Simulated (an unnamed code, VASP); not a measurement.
# Sc (hcp): VASP beside the unnamed code, part 2 of 2

Wanted: the spread between two codes on one cell, functional and k mesh. The cell is taken from a series of runs on this material, whose earlier steps may have relaxed, scaled, displaced or heated it; both programs get it as it stands.

VASP 6.6.1 and the unnamed code.

So far. Step 2 (VASP: single point, HSE06): The run ends at a pressure of 1.54 GPa.

**3. The unnamed code: single point, HSE06**

Level of this step: the unnamed code beside VASP: Kohn-Sham DFT, plane waves, HSE06 (unnamed code).

The unnamed code runs on its default PAW (the set named soft_2) files.

The same cell, functional, mesh and smearing now go to the unnamed code.

input.yaml

```yaml
crystal:
  lattice:
    - [3.3205719673, 0.0, 0.0]
    - [-1.6602859836, 2.8756996787, 0.0]
    - [0.0, 0.0, 5.1658677082]
  atoms:
    - { symbol: Sc, position: [0.3333333333, 0.6666666667, 0.25] }
    - { symbol: Sc, position: [0.6666666667, 0.3333333333, 0.75] }
basis:
  ecutwfc: 420
  xc_grid: 2
hamiltonian:
  xc: hse06
kpoints:
  mp_grid: { grid: [8, 8, 5] }
scf:
  occupations: { method: fermi_dirac, width: 0.05 }
  max_iter: 150
output:
  forces: true
  stress: true
checkpoint:
  write: "../hse06.run"
  compress: false
  write_wavefunctions: false
  write_every: 100000
```

Started as:

```console
> dft run input.yaml --threads 4 --pin off --max-ram 9420MiB --backend cpu --events-out ev --progress --plain --runs-dir out
```

Numbers of over 12 decimals in the logs are rounded to 6 here.

Output:

```text
Warning: output.stress: scf.convergence.dr2_threshold = 1e-7 eV (the SCF's general default) is looser than the 2e-10 eV advised for a printed stress (1e-10 eV for each atom of the cell: 2). What an SCF threshold leaves in a stress goes as its square root, and in the free energy as the threshold itself, and one threshold admits the most on a small cell: [figures from the program's tests cut] Set scf.convergence.dr2_threshold to 2e-10 eV or tighter. The threshold is an SCF's pass mark: one that does not reach it within its budget of iterations ends unconverged, or closes short of it on a stop that the run arms, and scf.convergence.dr2_threshold's page says what that costs each kind of run
Warning: output.stress: scf.exx.energy_threshold = 1e-6 eV is looser than the 2e-8 eV advised for a stress under a hybrid functional (1e-8 eV for each atom of the cell: 2). Every SCF of the exchange loop can meet its threshold on dr2 while the loop round them stops early: no threshold on dr2 bounds what that leaves in the stress. Set scf.exx.energy_threshold to 2e-8 eV or tighter. The threshold is the loop's pass mark: a loop that does not reach it within its budget of cycles ends unconverged, and scf.exx.energy_threshold's page has the law
Engine: dft, aarch64-unknown-linux-gnu
Pseudopotentials: kind: paw
Pseudopotential: Sc, paw, valence charge 11, recommended cutoff 420 eV (normal), Sc.paw
Functional definition: HSE06
  parameter a = 0.25
  parameter omega = 0.11/bohr
  exchange = pbe_x - a*pbe_x_sr(omega) + a*exact_x_sr(omega)
  correlation = pbe_c
Crystal: 2 atoms, lattice volume = 49.329 Å³
Basis set: ecut = 420 eV, 965 PW (Γ), exchange–correlation on 48×48×72 points (8 copies of the dense FFT grid, shifted against one another)
Bands: 15, of which v1, the nominal top of the filled ones, is band 11 counted from 1 (10 counted from 0)
Symmetry: 24 space group operations
Space group: P63/mmc (ITA 194), of the structure as read, at distance tolerance 3.7e-5 Å
k-points: 30 of 320
Non-local potential: Sc, projectors of the file, l = 0: 3, l = 1: 2, l = 2: 3, l = 3: 1
PAW form: soft (Blöchl's): semilocal exchange-correlation on the pseudo side does not see the compensation charge
PAW frozen core: Sc, regenerated for the run's functional, and the local potential with it (the file was generated under x = pbe(κ = 0.804, μ = 0.219515), c = pbe(β = 0.066725))
PAW one-centre angular grid: Sc, 590 points (default); XC on 64 Gauss nodes
Initial density: superposition of atomic densities (neutral atoms: chi_scale 0, normalization atom), corrected by the library's trained network
Initial wavefunctions: pseudopotential atomic-orbital guess
Functional: x = pbe(κ = 0.804, μ = 0.219515), c = pbe(β = 0.066725), warm-up for x = pbe(κ = 0.804, μ = 0.219515) + 0.25 (exact − pbe) at short range (hse, ω = 0.207870 Å⁻¹), c = pbe(β = 0.066725); HSE06 as pw.x's `hse` composes it (authors' and Libxc's form: `xc: wpbeh`)
SCF iter   1: F=—  HF=-4271.629613 eV  |F-HF|=—  |Δ(HF+E_count)|=         —  Δρ=2.34e-3  dr2=2.74e-3  ethr=1.77e-3  ⟨swp⟩=5.0  Hψ=1791  notcnv=0
preconditioner: auto → none  [metal: Δε(μ)=0.018 eV  Ē_g=2.491 eV  σ=0.050 eV  W_gap=0.09  n_scr=8 (ndim 8)  ℏωp=13.0 eV  f_vac=0.000  D(μ)=5.12/eV (n_scr^D=66)  sad-step TF]
SCF iter   2: F=—  HF=-4271.629903 eV  |F-HF|=—  |Δ(HF+E_count)|=   2.90e-4  Δρ=1.43e-3  dr2=1.15e-3  ethr=1.24e-5  ⟨swp⟩=3.1  Hψ=1143  notcnv=0
iter 3 solved again at ethr=2.47e-8 eV; its pass at ethr=5.25e-6 eV (dr2=5.43e-6 eV) is discarded
SCF iter   3: F=—  HF=-4271.629833 eV  |F-HF|=—  |Δ(HF+E_count)|=   6.95e-5  Δρ=1.53e-4  dr2=8.29e-6  ethr=2.47e-8  ⟨swp⟩=5.3  Hψ=2325  notcnv=0
eigensolver tolerance schedule calibrated: the retry pair's looser diagonalisation under-reported the residual by θ = 0.35 (0.15/decade); ethr = c·dr2/N_el runs at the constant in force after the calibration composes with the one it found (an armed cap, an earlier calibration), c = 4.5e-2
SCF iter   4: F=—  HF=-4271.629832 eV  |F-HF|=—  |Δ(HF+E_count)|=   1.13e-6  Δρ=5.33e-5  dr2=1.31e-6  ethr=1.71e-8  ⟨swp⟩=4.4  Hψ=1245  notcnv=0
SCF iter   5: F=—  HF=-4271.629832 eV  |F-HF|=—  |Δ(HF+E_count)|=   4.16e-7  Δρ=6.39e-6  dr2=1.46e-8  ethr=2.71e-9  ⟨swp⟩=4.0  Hψ=1217  notcnv=0
SCF iter   6: F=-4271.629832 eV  HF=-4271.629832 eV  |F-HF|=1.46e-11  |Δ(HF+E_count)|=   4.68e-9  Δρ=1.01e-6  dr2=4.13e-10  ethr=3.02e-11  ⟨swp⟩=4.8  Hψ=1216  notcnv=0
SCF 1 converged in 6 iterations: F = -4271.629832 eV  dr2 = 4.13e-10
  greatest PAW one-centre occupation: 0.998 electrons in one spin orbital (limit 2), on the Sc atom at site 1 (counted from 0), in its partial waves of l = 0
Initial density: handed on by an earlier stage of this run
Initial wavefunctions: those handed on with the density
Functional: x = pbe(κ = 0.804, μ = 0.219515) + 0.25 (exact − pbe) at short range (hse, ω = 0.207870 Å⁻¹), c = pbe(β = 0.066725); HSE06 as pw.x's `hse` composes it (authors' and Libxc's form: `xc: wpbeh`)
Exchange kernel: α = 0.2500, screened, ω = 0.2079 Å⁻¹, Wigner–Seitz truncation, v(0) = 1046.8863 eV·Å³, q-mesh 8×8×5, nearest image of the exchange supercell L = 25.83 Å, pair-density grid 15×15×24, without the augmentation charges, whose exchange is taken in its separable form by FFT convolution over the k-point mesh (sized by the pseudopotential files, 20×20×36 at the most), smooth part of the exact exchange by density-matrix convolution
Frozen-core exchange: fock
iter 1 solved again at ethr=1.38e-4 eV; its pass at ethr=1.00e-1 eV (dr2=6.70e-2 eV) is discarded
SCF iter   1: F=—  HF=-4271.835094 eV  |F-HF|=—  |Δ(HF+E_count)|=         —  Δρ=1.44e-2  dr2=1.50e-1  ethr=1.38e-4  ⟨swp⟩=4.9  Hψ=2295  notcnv=0
eigensolver tolerance schedule calibrated: the retry pair's looser diagonalisation under-reported the residual by θ = 0.51 (0.18/decade); ethr = c·dr2/N_el runs at the constant in force after the calibration composes with the one it found (an armed cap, an earlier calibration), c = 3.1e-2
preconditioner: auto → none  [metal: Δε(μ)=0.057 eV  Ē_g=3.417 eV  σ=0.050 eV  W_gap=0.27  n_scr=8 (ndim 8)  ℏωp=13.0 eV  f_vac=0.000  D(μ)=3.66/eV (n_scr^D=36)]
SCF iter   2: F=—  HF=-4271.775601 eV  |F-HF|=—  |Δ(HF+E_count)|=   5.95e-2  Δρ=2.61e-3  dr2=8.22e-3  ethr=1.38e-4  ⟨swp⟩=4.0  Hψ=1531  notcnv=0
[...]
SCF iter   4: F=—  HF=-4271.810779 eV  |F-HF|=—  |Δ(HF+E_count)|=   2.18e-3  Δρ=8.67e-4  dr2=5.26e-4  ethr=2.86e-6  ⟨swp⟩=3.9  Hψ=1434  notcnv=0
SCF iter   5: F=—  HF=-4271.812619 eV  |F-HF|=—  |Δ(HF+E_count)|=   1.84e-3  Δρ=5.27e-4  dr2=2.13e-4  ethr=3.09e-7  ⟨swp⟩=5.1  Hψ=1265  notcnv=0
SCF iter   6: F=-4271.812541 eV  HF=-4271.812543 eV  |F-HF|=1.43e-6  |Δ(HF+E_count)|=   7.63e-5  Δρ=2.30e-5  dr2=2.01e-5  ethr=2.70e-7  ⟨swp⟩=3.9  Hψ=1147  notcnv=0
SCF 2 stopped early in 6 iterations: F = -4271.812541 eV  dr2 = 2.01e-5
hybrid outer 1: dexx = +4.795e-2 eV, tail = 1.02e-4 eV
Exchange kernel: α = 0.2500, screened, ω = 0.2079 Å⁻¹, Wigner–Seitz truncation, v(0) = 1046.8863 eV·Å³, q-mesh 8×8×5, nearest image of the exchange supercell L = 25.83 Å, pair-density grid 15×15×24, without the augmentation charges, whose exchange is taken in its separable form by FFT convolution over the k-point mesh (sized by the pseudopotential files, 20×20×36 at the most), smooth part of the exact exchange by density-matrix convolution
Frozen-core exchange: fock
SCF iter   1: F=—  HF=-4271.812433 eV  |F-HF|=—  |Δ(HF+E_count)|=         —  Δρ=1.77e-4  dr2=2.14e-5  ethr=2.31e-6  ⟨swp⟩=4.5  Hψ=1160  notcnv=0
preconditioner: auto → none  [metal: Δε(μ)=0.041 eV  Ē_g=3.322 eV  σ=0.050 eV  W_gap=0.20  n_scr=8 (ndim 8)  ℏωp=13.0 eV  f_vac=0.000  D(μ)=3.68/eV (n_scr^D=36)]
SCF iter   2: F=—  HF=-4271.812425 eV  |F-HF|=—  |Δ(HF+E_count)|=   7.47e-6  Δρ=2.86e-5  dr2=2.14e-6  ethr=3.95e-8  ⟨swp⟩=3.9  Hψ=1177  notcnv=0
SCF iter   3: F=—  HF=-4271.812438 eV  |F-HF|=—  |Δ(HF+E_count)|=   1.30e-5  Δρ=4.17e-5  dr2=1.17e-6  ethr=2.02e-10  ⟨swp⟩=5.5  Hψ=1755  notcnv=0
SCF iter   4: F=—  HF=-4271.812438 eV  |F-HF|=—  |Δ(HF+E_count)|=   4.43e-7  Δρ=3.00e-6  dr2=2.98e-7  ethr=2.02e-10  ⟨swp⟩=4.9  Hψ=1346  notcnv=0
SCF iter   5: F=—  HF=-4271.812439 eV  |F-HF|=—  |Δ(HF+E_count)|=   1.27e-6  Δρ=1.26e-5  dr2=1.43e-7  ethr=1.11e-11  ⟨swp⟩=5.6  Hψ=1815  notcnv=0
SCF iter   6: F=—  HF=-4271.812439 eV  |F-HF|=—  |Δ(HF+E_count)|=   1.31e-7  Δρ=6.00e-6  dr2=2.63e-8  ethr=1.11e-11  ⟨swp⟩=5.0  Hψ=1605  notcnv=0
SCF iter   7: F=-4271.812439 eV  HF=-4271.812439 eV  |F-HF|=3.62e-10  |Δ(HF+E_count)|=   7.56e-9  Δρ=8.85e-7  dr2=5.11e-10  ethr=1.11e-11  ⟨swp⟩=4.9  Hψ=1485  notcnv=0
SCF 3 converged in 7 iterations: F = -4271.812439 eV  dr2 = 5.11e-10
  Residual-converged pass: ⟨swp⟩=2.0  Hψ=765  notcnv=0  max |occ|·‖R‖ = 2.4e-6 eV (tolerance 2.4e-6 eV)  dr2=5.07e-10  dr2_onsite=4.60e-11  max |Δocc| = 3.6e-12
hybrid outer 2: dexx = +2.173e-5 eV, tail = 4.89e-8 eV, Δε = 7.16e-3 eV (about 1.51e-4 eV left of the loop's levels)
hybrid SCF converged: 2 outer / 13 inner (+6 warm-up), last move |dexx| = 2.17e-5 eV, tail = 4.89e-8 eV
Stability not checked: this state was not tested for a lower state beside it, because the functional holds exact exchange (a hybrid, or Hartree-Fock), whose exchange loop this test does not read (fock_operator; see scf.lower_state_search)
Free energy (F): -4271.812440 eV
Frozen-core exchange: fock
Harris-Foulkes:  -4271.812440 eV  (|F-HF|=3.62e-10)
Internal energy: -4271.783980 eV  (E = F + TS)
E sigma→0 (E₀):  -4271.798210 eV
Entropy (-TS):   -0.028461 eV (-14.230 meV/atom)
Fermi energy:    9.335240 eV
--- Per-component energies (eV) ---
  E_band       = -390.423620
  E_kinetic    = 519.029129
  E_local      = -1670.169002  (includes V_loc(G=0)·N_el)
  E_nonlocal   = 160.382916
  E_hartree    = 564.915916
  E_xc         = -167.784295
  E_vxc        = -205.669768  (∫ρ·V_xc dr)
  E_exx        = -66.023941  (= α·E_x^exact, valence–valence)
  E_paw        = -1883.618637  (= ΣΔE_a)
  E_vpaw       = -191.780226  (= ΣTr[D̂ρ^β])
  E_aug_tail   = 0.000020  (compensation charges beyond the density's cutoff)
  E_ewald      = -1728.190907
  E_core_change = -0.325178  (= ΣΔE_core)
  E_smearing   = -0.028461  (= −TS)
  E_closure    = -0.000000  (closes the sum)
  Σ components = -4271.812440   (vs F -4271.812440, Δ=0.00e0)
--- Forces (eV/Å), atoms counted from 1 ---
  atom   1  Sc     0.00000000    -0.00000000    -0.00000000
  atom   2  Sc    -0.00000000     0.00000000     0.00000000
  max |Σ_I F_I| component: 5.55e-17 eV/Å
--- Stress (GPa, compression-positive) ---
        1.302968      -0.000000       0.000000
       -0.000000       1.302968      -0.000000
        0.000000      -0.000000       1.732750
  P = ⅓ Tr σ = 1.4462 GPa (14.462 kbar)
--- Band table (eV; the first three rows and the last of 30) ---
  k-point 0: bands = [... 7 lower, -21.3515, 3.0824, 7.4360, 9.6702, 11.6487, 11.6487]
  k-point 1: bands = [... 7 lower, -21.3859, 3.3906, 6.8281, 9.8802, 11.5341, 11.5341]
  k-point 2: bands = [... 7 lower, -21.4023, 4.2641, 5.5336, 10.4421, 11.1530, 11.4923]
  k-point 29: bands = [... 7 lower, -21.4251, 8.4392, 8.4625, 9.1352, 9.3733, 9.8981]
  guard bands above this table: 2 of the run's 15 bands. The solve was not asked for them (output.publish_guard_bands: true or output.eigenvalues: true publishes all)
```

Elapsed: 2.2 min, on 4 threads of Arm Neoverse V2, overloaded host.

In the SCF lines HF is the Harris–Foulkes energy and dr2 the Hartree energy of the density residual, in eV; the loop may stop once dr2 is under the threshold and the program's other checks hold. Hψ counts applications of the Hamiltonian.

The run ends at a pressure of 1.45 GPa.

**4. Side by side**

Known differences besides the potentials themselves: exact exchange at q = 0 is treated differently, which shows on coarse meshes; VASP keeps PBE cores, the unnamed code makes them for the functional; the cutoff is 420 eV in the unnamed code and 400 eV in VASP; VASP takes a coarser grid for exact exchange (PRECFOCK = Fast). Total energies have different zeros and are not compared.

The two programs side by side:

| quantity | unnamed code | VASP | difference |
| --- | --- | --- | --- |
| pressure (GPa) | 1.45 | 1.54 | -0.09 |

**5. Summary of results**

```
difference in pressure (single point, HSE06) : -0.091 GPa
```

What this shows: The difference in pressure is -0.091 GPa (single point, HSE06), within the 1 GPa picked in this series as the mark of a large difference. How closely two codes agree says nothing of how well the functional describes the real material.

[Lines on the potential files, build, host, timing and source positions are cut from VASP's logs without a mark.]

[Logs are printed without paths, hosts, clocks, repeated set-up lines and the standing remarks that a program may print on its own settings, such as how far it seeks lower states.]

[Hosts, paths, dates, database ids (printed as entryN), source tags and the programs' standing remarks are cut or masked in the printed files.]

[VASP runs that did not converge can be left out without a line of their own.]
